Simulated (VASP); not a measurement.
# CaZn3 (Fm-3m) in VASP: notebook, part 2 of 2

VASP 6.6.1. Earlier steps stand in the parts before.

## 3. Single point, r2SCAN

POSCAR

```
CaZn3
1.0
    0.0000000000      3.3038566988      3.3038566988
    3.3038566988      0.0000000000      3.3038566988
    3.3038566988      3.3038566988      0.0000000000
Ca Zn
1 3
Direct
    0.5000000000      0.5000000000      0.5000000000
    0.0000000000      0.0000000000      0.0000000000
    0.2500000000      0.2500000000      0.2500000000
    0.7500000000      0.7500000000      0.7500000000
```

INCAR.step1

```
ALGO = Normal
EDIFF = 1E-4
ENCUT = 520
GGA = PE
ISMEAR = 0
LASPH = T
LCHARG = F
LREAL = F
LWAVE = T
NBANDS = 31
NELM = 100
PREC = Accurate
SIGMA = 0.1
```

INCAR.step2

```
ALGO = Normal
EDIFF = 1E-7
ENCUT = 520
ISIF = 2
ISMEAR = 0
ISTART = 1
LASPH = T
LCHARG = T
LELF = T
LMIXTAU = T
LREAL = F
LVHAR = T
LWAVE = F
METAGGA = R2SCAN
NBANDS = 31
NELM = 100
PREC = Accurate
SIGMA = 0.1
```

KPOINTS

```
k-points
0
Gamma
  12 12 12
```

Potentials or basis: VASP PAW PBE potentials, release 64 (Ca_sv, Zn).

Launch:

```console
cat potpaw_PBE.64/Ca_sv/POTCAR potpaw_PBE.64/Zn/POTCAR > POTCAR
cp INCAR.step1 INCAR
mpirun -np 1 vasp_std > vasp.out
cp INCAR.step2 INCAR
mpirun -np 1 vasp_std > vasp.out
```

OUTCAR:

```text
EDIFF = 1E-7
   ENCUT = 520
   ISIF = 2
   ISMEAR = 0
   ISTART = 1
   LASPH = T
   LREAL = F
   METAGGA = R2SCAN
   NELM = 100
   PREC = Accurate

 ion  position               nearest neighbor table
   1  0.500  0.500  0.500-   3 2.86   3 2.86   3 2.86   3 2.86   4 2.86   4 2.86   4 2.86   4 2.86

   2  0.000  0.000  0.000-   4 2.86   4 2.86   4 2.86   3 2.86   4 2.86   3 2.86   3 2.86   3 2.86

   3  0.250  0.250  0.250-   2 2.86   2 2.86   2 2.86   1 2.86   2 2.86   1 2.86   1 2.86   1 2.86

   4  0.750  0.750  0.750-   1 2.86   1 2.86   1 2.86   1 2.86   2 2.86   2 2.86   2 2.86   2 2.86

  LATTYP: Found a face centered cubic cell.
 ALAT       =     6.6077133976

  Lattice vectors:

 A1 = (   0.0000000000,   3.3038566988,   3.3038566988)
 A2 = (   3.3038566988,   0.0000000000,   3.3038566988)
 A3 = (   3.3038566988,   3.3038566988,   0.0000000000)

Analysis of symmetry for initial positions (statically):
=====================================================================
 Subroutine PRICEL returns:
 Original cell was already a primitive cell.

 Routine SETGRP: Setting up the symmetry group for a
 face centered cubic supercell.

 Subroutine GETGRP returns: Found 48 space group operations
 (whereof 48 operations were pure point group operations)
 out of a pool of 48 trial point group operations.

The static configuration has the point symmetry O_h .

Analysis of symmetry for dynamics (positions and initial velocities):
=====================================================================
 Subroutine PRICEL returns:
 Original cell was already a primitive cell.

 Routine SETGRP: Setting up the symmetry group for a
 face centered cubic supercell.

 Subroutine GETGRP returns: Found 48 space group operations
[... 116 lines left out ...]
   TEBEG  =    0.0;   TEEND  =   0.0 temperature during run
   PSTRESS=    0.0 pullay stress
   NELECT =      46.0000    total number of electrons
   NUPDOWN=      -1.0000    fix difference up-down
   EMIN   =  10.00;   EMAX   =-10.00  energy-range for DOS
   EFERMI =   0.00;   METHOD = LEGACY
   ISMEAR =     0;   SIGMA  =   0.10  broadening in eV -4-tet -1-fermi 0-gaus
   EFERMI_NEDOS =   21; number of points for ismear=-14 and -15
   IALGO  =     38    algorithm
   IMIX   =      4    mixing-type and parameters
     AMIX     =   0.40;   BMIX     =  1.00
     AMIX_MAG =   1.60;   BMIX_MAG =  1.00
  volume/ion in A,a.u.               =      18.03       121.68
  Fermi-wavevector in a.u.,A,eV,Ry     =   1.409168  2.662942 27.017846  1.985756
  Thomas-Fermi vector in A             =   2.531252
   LORBIT       =      0    0 simple, 1 ext, 2 COOP (PROOUT), +10 PAW based schemes
   METAGGA = R2SCAN    functional components
   LHFCALC =     F    Hartree Fock is set to
   AEXX    =    0.0000 exact exchange contribution
   IVDW    =     0    specifies the selected vdW correction
   LEPSILON=     F    determine dielectric tensor
   LRPA    =     F    only Hartree local field effects (RPA)
 non-spin polarized calculation
 Gauss-broadening in eV      SIGMA  =   0.10
  energy-cutoff  :      520.00
  volume of cell :       72.13
 maximum number of plane-waves:      1964
   NGX = 17   NGY = 17   NGZ = 17

 number of electron      45.9999987 magnetization

 Free energy of the ion-electron system (eV)
  ---------------------------------------------------
  ext. energy  EPLUGINS =         0.00000000
  ---------------------------------------------------
  free energy    TOTEN  =       -34.28968865 eV

  energy without entropy =      -34.28222009  energy(sigma->0) =      -34.28595437

 E-fermi :   2.9195     XC(G=0): -11.6571

 val. band max:        2.9116255471   @ k =  -0.2500   0.2500   0.0000
 cond. band min:       2.9230206348   @ k =  -0.4167   0.4167   0.0833
 fundamental gap:      0.0113950877
 Fermi energy:         2.9194810442

 k-point     1 :       0.0000    0.0000    0.0000
  band No.  band energies     occupation
      1     -39.2689      2.00000
      2     -19.4966      2.00000
      3     -19.4966      2.00000
      4     -19.4965      2.00000
      5      -5.8115      2.00000
      6      -4.9376      2.00000
[... 805 lines left out ...]
     30       9.8547      0.00000
     31      10.5933      0.00000

 [... further k-points ...]
[... 5 lines left out ...]
  --------------------------------------------------------------------------------------
  -------------------------------------------------------------------------------------
  Total        0.1335377      0.1335377      0.1335377      0.0000000      0.0000000     -0.0000000
  in kB        2.9663388      2.9663388      2.9663388      0.0000000      0.0000000     -0.0000000
  external PRESSURE =       2.9663388 kB  Pullay stress =       0.0000000 kB

 VOLUME and BASIS-vectors are now :
 -----------------------------------------------------------------------------
  energy-cutoff  :      520.00
  volume of cell :       72.13
      direct lattice vectors                 reciprocal lattice vectors
     0.000000000  3.303856699  3.303856699    -0.151338283  0.151338283  0.151338283
     3.303856699  0.000000000  3.303856699     0.151338283 -0.151338283  0.151338283
     3.303856699  3.303856699  0.000000000     0.151338283  0.151338283 -0.151338283

 POSITION                                       TOTAL-FORCE (eV/Angst)
 -----------------------------------------------------------------------------------
      3.30386      3.30386      3.30386        -0.000000      0.000000     -0.000000
      0.00000      0.00000      0.00000        -0.000000      0.000000     -0.000000
      1.65193      1.65193      1.65193         0.000000      0.000000      0.000000
      4.95579      4.95579      4.95579        -0.000000     -0.000000     -0.000000
 -----------------------------------------------------------------------------------
    total drift:                                0.000000      0.000000      0.000000

  FREE ENERGIE OF THE ION-ELECTRON SYSTEM (eV)
  ---------------------------------------------------
  free  energy   TOTEN  =       -34.2896886515 eV

  energy  without entropy=      -34.2822200918  energy(sigma->0) =      -34.28595437
```

It took 26 min on 1 thread of AMD EPYC 7R43 (Zen 3), shared host; peak memory 0.28 GiB.

Results:

- Free energy: -34.2897 eV
- Pressure: 0.3 GPa
- Band gap on the k mesh: zero (band 23 reaches 3.79 eV, above the bottom of band 24 at 1.75 eV)

Caveat: the PAW data sets were made with another functional, which shifts forces and pressure a little.
